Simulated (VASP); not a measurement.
# BIr (P-6m2) in VASP: notebook

One crystal, BIr, is run at these levels: r2SCAN; tasks: single point.

Program: VASP 6.6.1. These are calculated values, not measurements. Logs are shortened: lines on timing, memory, paths and dates and some standing lists are left out, and cuts for length are marked.

### Step 1. Starting point

It takes space group P-6m2 (No. 187, hexagonal). The conventional cell has a = 2.863 Å, b = 2.863 Å, c = 3.052 Å, α = 90.00°, β = 90.00°, γ = 120.00°. B (site symmetry -6m2) has 6 Ir at 2.25 Å as nearest neighbours. Ir (site symmetry -6m2) has 6 B at 2.25 Å as nearest neighbours.

The cell comes from a database or a generator and needn't be the stable form of this composition.

### Step 2. Single point, r2SCAN

Input file POSCAR:

```
BIr
1.0
    2.8627333063      0.0000000000      0.0000000000
   -1.4313666531      2.4791997675      0.0000000000
    0.0000000000      0.0000000000      3.0523131945
B Ir
1 1
Direct
    0.3333333333      0.6666666667      0.5000000000
    0.0000000000      0.0000000000      0.0000000000
```

Input file INCAR.step1:

```
ALGO = Normal
EDIFF = 1E-4
ENCUT = 520
GGA = PE
ISMEAR = 0
LASPH = True
LCHARG = False
LREAL = False
LWAVE = True
NBANDS = 13
NELM = 100
PREC = Accurate
SIGMA = 0.15
```

Input file INCAR.step2:

```
ALGO = Normal
EDIFF = 1E-6
ENCUT = 520
ISIF = 2
ISMEAR = 0
ISTART = 1
LASPH = True
LCHARG = True
LELF = True
LMIXTAU = True
LREAL = False
LVHAR = True
LWAVE = False
METAGGA = R2SCAN
NBANDS = 13
NELM = 100
PREC = Accurate
SIGMA = 0.15
```

Input file KPOINTS:

```
k-points
0
Gamma
  21 21 20
```

Potentials or basis: VASP PAW PBE potentials, release 64 (B, Ir).

Run with:

```
cat potpaw_PBE.64/B/POTCAR potpaw_PBE.64/Ir/POTCAR > POTCAR
cp INCAR.step1 INCAR
mpirun -np 1 vasp_std > vasp.out
cp INCAR.step2 INCAR
mpirun -np 1 vasp_std > vasp.out
```

OUTCAR:

```text
EDIFF = 1E-6
   ENCUT = 520
   ISIF = 2
   ISMEAR = 0
   ISTART = 1
   LASPH = True
   LREAL = False
   METAGGA = R2SCAN
   NELM = 100
   PREC = Accurate

 ion  position               nearest neighbor table
   1  0.333  0.667  0.500-   2 2.25   2 2.25   2 2.25   2 2.25   2 2.25   2 2.25
   2  0.000  0.000  0.000-   1 2.25   1 2.25   1 2.25   1 2.25   1 2.25   1 2.25

  LATTYP: Found a hexagonal cell.
 ALAT       =     2.8627333063
 C/A-ratio  =     1.0662233844

  Lattice vectors:

 A1 = (   2.8627333063,   0.0000000000,   0.0000000000)
 A2 = (  -1.4313666531,   2.4791997675,   0.0000000000)
 A3 = (   0.0000000000,   0.0000000000,   3.0523131945)

Analysis of symmetry for initial positions (statically):
=====================================================================
 Subroutine PRICEL returns:
 Original cell was already a primitive cell.

 Routine SETGRP: Setting up the symmetry group for a
 hexagonal supercell.

 Subroutine GETGRP returns: Found 12 space group operations
 (whereof 12 operations were pure point group operations)
 out of a pool of 24 trial point group operations.

The static configuration has the point symmetry D_3h.

Analysis of symmetry for dynamics (positions and initial velocities):
=====================================================================
 Subroutine PRICEL returns:
 Original cell was already a primitive cell.

 Routine SETGRP: Setting up the symmetry group for a
 hexagonal supercell.

 Subroutine GETGRP returns: Found 12 space group operations
 (whereof 12 operations were pure point group operations)
 out of a pool of 24 trial point group operations.

The dynamic configuration has the point symmetry D_3h.

 Subroutine INISYM returns: Found 12 space group operations
 (whereof 12 operations are pure point group operations),
 and found     1 'primitive' translations

----------------------------------------------------------------------------------------

                                     Primitive cell

  volume of cell :      21.6631

  direct lattice vectors                    reciprocal lattice vectors
     2.862733306  0.000000000  0.000000000     0.349316507  0.201677980  0.000000000
    -1.431366653  2.479199767  0.000000000     0.000000000  0.403355959  0.000000000
     0.000000000  0.000000000  3.052313194     0.000000000  0.000000000  0.327620377

  length of vectors
     2.862733306  2.862733306  3.052313194     0.403355959  0.403355959  0.327620377

  position of ions in fractional coordinates (direct lattice)
     0.333333333  0.666666667  0.500000000
     0.000000000  0.000000000  0.000000000

  ion indices of the primitive-cell ions
   primitive index   ion index
                 1           1
                 2           2

----------------------------------------------------------------------------------------

 KPOINTS: k-points

Automatic generation of k-mesh.
 Grid dimensions read from file:
 generate k-points for:   21   21   20

 Generating k-lattice:

  Cartesian coordinates                     Fractional coordinates (reciprocal lattice)
     0.016634119  0.009603713  0.000000000     0.047619048 -0.000000000  0.000000000
     0.000000000  0.019207427  0.000000000     0.000000000  0.047619048  0.000000000
     0.000000000  0.000000000  0.016381019     0.000000000  0.000000000  0.050000000

  Length of vectors
     0.019207427  0.019207427  0.016381019

  Shift w.r.t. Gamma in fractional coordinates (k-lattice)
     0.000000000  0.000000000  0.000000000

 Subroutine IBZKPT returns following result:
 ===========================================

 Found    528 irreducible k-points:

 Following reciprocal coordinates:
            Coordinates               Weight
  0.000000  0.000000  0.000000      1.000000
  0.047619 -0.000000  0.000000      6.000000
  0.095238  0.000000  0.000000      6.000000
  0.142857  0.000000  0.000000      6.000000
  0.190476  0.000000  0.000000      6.000000
  0.238095 -0.000000  0.000000      6.000000
[... 16 lines left out ...]
  0.142857  0.095238  0.000000     12.000000
  0.190476  0.095238  0.000000     12.000000
 [... further k-points ...]
   k-points           NKPTS =    528   k-points in BZ     NKDIM =    528   number of bands    NBANDS=     13
   number of dos      NEDOS =    301   number of ions     NIONS =      2
   total plane-waves  NPLWV =  13824
   dimension x,y,z NGX =    24 NGY =   24 NGZ =   24
   dimension x,y,z NGXF=    48 NGYF=   48 NGZF=   48
   ions per type =               1   1
   NGX,Y,Z   is equivalent  to a cutoff of  13.94, 13.94, 13.07 a.u.
   NGXF,Y,Z  is equivalent  to a cutoff of  27.87, 27.87, 26.14 a.u.
 SYSTEM =  unknown system
   PREC   = accura    normal or accurate (medium, high low for compatibility)
   ISTART =      1    job   : 0-new  1-cont  2-samecut
   ICHARG =      0    charge: 1-file 2-atom 10-const
   ISPIN  =      1    spin polarized calculation?
   LNONCOLLINEAR =      F non collinear calculations
   LSORBIT =      F    spin-orbit coupling
   LASPH  =      T    aspherical Exc in radial PAW
   ENCUT  =  520.0 eV  38.22 Ry    6.18 a.u.   5.32  5.32  5.68*2*pi/ulx,y,z
   NELM   =    100;   NELMIN=  2; NELMDL=  0     # of ELM steps
   EDIFF  = 0.1E-05   stopping-criterion for ELM
   LREAL  =      F    real-space projection
[... 7 lines left out ...]
   TEBEG  =    0.0;   TEEND  =   0.0 temperature during run
   PSTRESS=    0.0 pullay stress
   NELECT =      12.0000    total number of electrons
   NUPDOWN=      -1.0000    fix difference up-down
   EMIN   =  10.00;   EMAX   =-10.00  energy-range for DOS
   EFERMI =   0.00;   METHOD = LEGACY
   ISMEAR =     0;   SIGMA  =   0.15  broadening in eV -4-tet -1-fermi 0-gaus
   EFERMI_NEDOS =   21; number of points for ismear=-14 and -15
   IALGO  =     38    algorithm
   IMIX   =      4    mixing-type and parameters
     AMIX     =   0.40;   BMIX     =  1.00
     AMIX_MAG =   1.60;   BMIX_MAG =  1.00
  volume/ion in A,a.u.               =      10.83        73.10
  Fermi-wavevector in a.u.,A,eV,Ry     =   1.344502  2.540740 24.595051  1.807685
  Thomas-Fermi vector in A             =   2.472490
   LORBIT       =      0    0 simple, 1 ext, 2 COOP (PROOUT), +10 PAW based schemes
   METAGGA = R2SCAN    functional components
   LHFCALC =     F    Hartree Fock is set to
   AEXX    =    0.0000 exact exchange contribution
   IVDW    =     0    specifies the selected vdW correction
   LEPSILON=     F    determine dielectric tensor
   LRPA    =     F    only Hartree local field effects (RPA)
 non-spin polarized calculation
 Gauss-broadening in eV      SIGMA  =   0.15
  energy-cutoff  :      520.00
  volume of cell :       21.66
 maximum number of plane-waves:       624
 NGX is ok and might be reduce to    24
   NGX = 11   NGY = 11   NGZ = 11

 number of electron      12.0000000 magnetization

 Free energy of the ion-electron system (eV)
  ---------------------------------------------------
  ext. energy  EPLUGINS =         0.00000000
  ---------------------------------------------------
  free energy    TOTEN  =       -59.85908350 eV

  energy without entropy =      -59.84986302  energy(sigma->0) =      -59.85447326

 E-fermi :   9.3450     XC(G=0): -14.3518

 val. band max:        9.3449622914   @ k =   0.2381   0.0952   0.4000
 cond. band min:       9.3460229122   @ k =   0.4286   0.1429   0.4000
 fundamental gap:      0.0010606208
 Fermi energy:         9.3450245184

 k-point     1 :       0.0000    0.0000    0.0000
  band No.  band energies     occupation
      1      -4.7767      2.00000
      2       2.6776      2.00000
      3       4.6003      2.00000
      4       4.6003      2.00000
      5       7.8104      2.00000
      6       7.8104      2.00000
      7       9.3139      1.23115
      8      15.5455      0.00000
      9      15.5455      0.00000
     10      19.5655      0.00000
     11      22.1969      0.00000
     12      25.5405      0.00000
     13      25.5405      0.00000

 k-point     2 :       0.0476   -0.0000    0.0000
  band No.  band energies     occupation
      1      -4.7126      2.00000
      2       2.7145      2.00000
      3       4.5360      2.00000
      4       4.6616      2.00000
      5       7.4256      2.00000
      6       7.7940      2.00000
      7       9.7461      0.00016
      8      15.3646      0.00000
      9      15.4448      0.00000
     10      19.7066      0.00000
     11      22.0936      0.00000
     12      25.7185      0.00000
     13      25.7201      0.00000

 k-point     3 :       0.0952    0.0000    0.0000
  band No.  band energies     occupation
      1      -4.5229      2.00000
      2       2.8169      2.00000
      3       4.3602      2.00000
      4       4.8435      2.00000
      5       6.7476      2.00000
      6       7.7465      2.00000
      7      10.5623      0.00000
      8      14.8682      0.00000
      9      15.1630      0.00000
     10      20.0353      0.00000
     11      21.9546      0.00000
     12      26.0885      0.00000
     13      26.2343      0.00000
[... 305 lines left out ...]
 k-point    23 :       0.1429    0.0952    0.0000
  band No.  band energies     occupation
      1      -3.6249      2.00000
      2       3.0621      2.00000
      3       3.8603      2.00000
      4       5.2598      2.00000
      5       5.7212      2.00000
      6       7.4769      2.00000
      7      12.7328      0.00000
      8      13.1865      0.00000
      9      13.8394      0.00000
     10      20.4740      0.00000
     11      22.8534      0.00000
     12      26.4781      0.00000
     13      26.7277      0.00000

 k-point    24 :       0.1905    0.0952    0.0000
  band No.  band energies     occupation
      1      -3.1272      2.00000
      2       2.9157      2.00000
      3       3.9069      2.00000
      4       4.7821      2.00000
      5       6.1936      2.00000
      6       7.3392      2.00000
      7      12.4502      0.00000
      8      13.2909      0.00000
      9      13.5573      0.00000
     10      20.3753      0.00000
     11      23.5896      0.00000
     12      26.1622      0.00000
     13      26.2162      0.00000

 [... further k-points ...]
[... 5 lines left out ...]
  --------------------------------------------------------------------------------------
  -------------------------------------------------------------------------------------
  Total       -0.1900888     -0.1900888     -1.8285886     -0.0000000      0.0000000      0.0000000
  in kB      -14.0587175    -14.0587175   -135.2399770     -0.0000000      0.0000000      0.0000000
  external PRESSURE =     -54.4524707 kB  Pullay stress =       0.0000000 kB

 VOLUME and BASIS-vectors are now :
 -----------------------------------------------------------------------------
  energy-cutoff  :      520.00
  volume of cell :       21.66
      direct lattice vectors                 reciprocal lattice vectors
     2.862733306  0.000000000  0.000000000     0.349316507  0.201677980  0.000000000
    -1.431366653  2.479199767  0.000000000     0.000000000  0.403355959  0.000000000
     0.000000000  0.000000000  3.052313194     0.000000000  0.000000000  0.327620377

 POSITION                                       TOTAL-FORCE (eV/Angst)
 -----------------------------------------------------------------------------------
     -0.00000      1.65280      1.52616        -0.000000      0.000000      0.000000
      0.00000      0.00000      0.00000         0.000000     -0.000000      0.000000
 -----------------------------------------------------------------------------------
    total drift:                                0.000000     -0.000000      0.000000

  FREE ENERGIE OF THE ION-ELECTRON SYSTEM (eV)
  ---------------------------------------------------
  free  energy   TOTEN  =       -59.8590835015 eV

  energy  without entropy=      -59.8498630191  energy(sigma->0) =      -59.85447326
```

Wall time 4.5 min (1 thread of AMD EPYC 9R45 (Zen 5), shared host); peak memory 0.26 GiB.

Results:

```
Free energy            : -59.8591 eV
Pressure               : -5.4 GPa
Band gap on the k mesh : none (metal or under the smearing width)
```

Stress tensor (GPa, compression positive):
```
 -1.41   0.00   0.00
  0.00  -1.41   0.00
  0.00   0.00 -13.52
```

Caveat: the PAW data sets were made with another functional, which shifts forces and pressure a little.

### Step 3. Single point, r2SCAN

Input file POSCAR:

```
BIr
1.0
    3.2114536936      0.0000000000      0.0000000000
   -1.6057268468      2.7812004818      0.0000000000
    0.0000000000      0.0000000000      2.4254233102
B Ir
1 1
Direct
    0.3333333333      0.6666666667      0.5000000000
    0.0000000000      0.0000000000      0.0000000000
```

Input file INCAR.step1:

```
PREC = Accurate
ENCUT = 520
ISMEAR = 0
SIGMA = 0.15
LREAL = F
LASPH = T
NELM = 100
NBANDS = 13
GGA = PE
ALGO = Normal
EDIFF = 1E-4
LWAVE = T
LCHARG = F
```

Input file INCAR.step2:

```
PREC = Accurate
ENCUT = 520
EDIFF = 1E-7
ISMEAR = 0
SIGMA = 0.15
LREAL = F
LASPH = T
NELM = 100
ALGO = Normal
ISIF = 2
LWAVE = F
LCHARG = F
METAGGA = R2SCAN
LMIXTAU = T
NBANDS = 13
ISTART = 1
```

Input file KPOINTS:

```
Automatic mesh
0
Gamma
  21 21 20
```

Potentials or basis: VASP PAW PBE potentials, release 64 (B, Ir).

Run with:

```
cat potpaw_PBE.64/B/POTCAR potpaw_PBE.64/Ir/POTCAR > POTCAR
cp INCAR.step1 INCAR
mpirun -np 1 vasp_std > vasp.out
cp INCAR.step2 INCAR
mpirun -np 1 vasp_std > vasp.out
```

OUTCAR:

```text
PREC = Accurate
   ENCUT = 520
   EDIFF = 1E-7
   ISMEAR = 0
   LREAL = F
   LASPH = T
   NELM = 100
   ISIF = 2
   METAGGA = R2SCAN
   ISTART = 1

 ion  position               nearest neighbor table
   1  0.333  0.667  0.500-   2 2.22   2 2.22   2 2.22   2 2.22   2 2.22   2 2.22
   2  0.000  0.000  0.000-   1 2.22   1 2.22   1 2.22   1 2.22   1 2.22   1 2.22

  LATTYP: Found a hexagonal cell.
 ALAT       =     3.2114536936
 C/A-ratio  =     0.7552415640

  Lattice vectors:

 A1 = (   3.2114536936,   0.0000000000,   0.0000000000)
 A2 = (  -1.6057268468,   2.7812004818,   0.0000000000)
 A3 = (   0.0000000000,   0.0000000000,   2.4254233102)

Analysis of symmetry for initial positions (statically):
=====================================================================
 Subroutine PRICEL returns:
 Original cell was already a primitive cell.

 Routine SETGRP: Setting up the symmetry group for a
 hexagonal supercell.

 Subroutine GETGRP returns: Found 12 space group operations
 (whereof 12 operations were pure point group operations)
 out of a pool of 24 trial point group operations.

The static configuration has the point symmetry D_3h.

Analysis of symmetry for dynamics (positions and initial velocities):
=====================================================================
 Subroutine PRICEL returns:
 Original cell was already a primitive cell.

 Routine SETGRP: Setting up the symmetry group for a
 hexagonal supercell.

 Subroutine GETGRP returns: Found 12 space group operations
 (whereof 12 operations were pure point group operations)
 out of a pool of 24 trial point group operations.

The dynamic configuration has the point symmetry D_3h.

 Subroutine INISYM returns: Found 12 space group operations
 (whereof 12 operations are pure point group operations),
 and found     1 'primitive' translations

[... 123 lines left out ...]
   LEPSILON=     F    determine dielectric tensor
   LRPA    =     F    only Hartree local field effects (RPA)
 non-spin polarized calculation
 Gauss-broadening in eV      SIGMA  =   0.15
  energy-cutoff  :      520.00
  volume of cell :       21.66
 maximum number of plane-waves:       600
 NGX is ok and might be reduce to    24
   NGX = 11   NGY = 11   NGZ =  9

 number of electron      12.0000001 magnetization

 Free energy of the ion-electron system (eV)
  ---------------------------------------------------
  ext. energy  EPLUGINS =         0.00000000
  ---------------------------------------------------
  free energy    TOTEN  =       -59.45039237 eV

  energy without entropy =      -59.43995248  energy(sigma->0) =      -59.44517243

 E-fermi :   8.6308     XC(G=0): -14.1814

 val. band max:        8.6290291340   @ k =   0.2381   0.2381   0.5000
 cond. band min:       8.6374288424   @ k =   0.3333   0.0952   0.0000
 fundamental gap:      0.0083997084
 Fermi energy:         8.6307633604

 k-point     1 :       0.0000    0.0000    0.0000
  band No.  band energies     occupation
      1      -4.8675      2.00000
      2       1.5903      2.00000
      3       2.9790      2.00000
      4       2.9790      2.00000
      5       8.9000      0.01114
      6       8.9000      0.01114
      7      14.8799      0.00000
      8      14.8799      0.00000
      9      15.2915      0.00000
     10      16.3022      0.00000
     11      22.4845      0.00000
     12      22.4845      0.00000
     13      27.2728      0.00000
[... 354 lines left out ...]
  band No.  band energies     occupation
      1      -3.6191      2.00000
      2       1.2280      2.00000
      3       2.7171      2.00000
      4       4.1607      2.00000
      5       7.9554      2.00000
      6       8.7547      0.24273
      7      11.1417      0.00000
      8      12.4166      0.00000
      9      17.0216      0.00000
     10      19.0805      0.00000
     11      22.6556      0.00000
     12      25.7110      0.00000
     13      27.2015      0.00000

 [... further k-points ...]

------------------------ aborting loop because EDIFF is reached ----------------------------------------

  FORCE on cell =-STRESS in cart. coord.  units (eV):
  Direction    XX          YY          ZZ          XY          YZ          ZX
  --------------------------------------------------------------------------------------
  -------------------------------------------------------------------------------------
  Total       -1.0890290     -1.0890290     11.0761672      0.0000000      0.0000000      0.0000000
  in kB      -80.5431295    -80.5431295    819.1785586      0.0000000      0.0000000      0.0000000
  external PRESSURE =     219.3640999 kB  Pullay stress =       0.0000000 kB

 VOLUME and BASIS-vectors are now :
 -----------------------------------------------------------------------------
  energy-cutoff  :      520.00
  volume of cell :       21.66
      direct lattice vectors                 reciprocal lattice vectors
     3.211453694  0.000000000  0.000000000     0.311385464  0.179778482  0.000000000
    -1.605726847  2.781200482  0.000000000     0.000000000  0.359556963  0.000000000
     0.000000000  0.000000000  2.425423310     0.000000000  0.000000000  0.412299163

 POSITION                                       TOTAL-FORCE (eV/Angst)
 -----------------------------------------------------------------------------------
     -0.00000      1.85413      1.21271         0.000000      0.000000      0.000000
      0.00000      0.00000      0.00000        -0.000000      0.000000      0.000000
 -----------------------------------------------------------------------------------
    total drift:                               -0.000000      0.000000     -0.000000

  FREE ENERGIE OF THE ION-ELECTRON SYSTEM (eV)
  ---------------------------------------------------
  free  energy   TOTEN  =       -59.4503923746 eV

  energy  without entropy=      -59.4399524798  energy(sigma->0) =      -59.44517243
```

Run time: 4.1 min. Hardware: 1 thread of AMD EPYC 9R45 (Zen 5), shared host; peak memory 0.24 GiB.

Results:

- Free energy: -59.4504 eV
- Pressure: 21.9 GPa
- Band gap on the k mesh: none (metal or under the smearing width)

Stress tensor (GPa, compression positive):
```
-8.05  0.00  0.00
 0.00 -8.05  0.00
 0.00  0.00 81.92
```

Caveat: so large a pressure means that the cell lies far from this level's equilibrium, or that cutoff or potentials fall short; the potentials were made for another functional, which shifts forces and pressure. Spin-orbit coupling is left out, which matters for the levels of Ir.

[end of part 1 of 2]
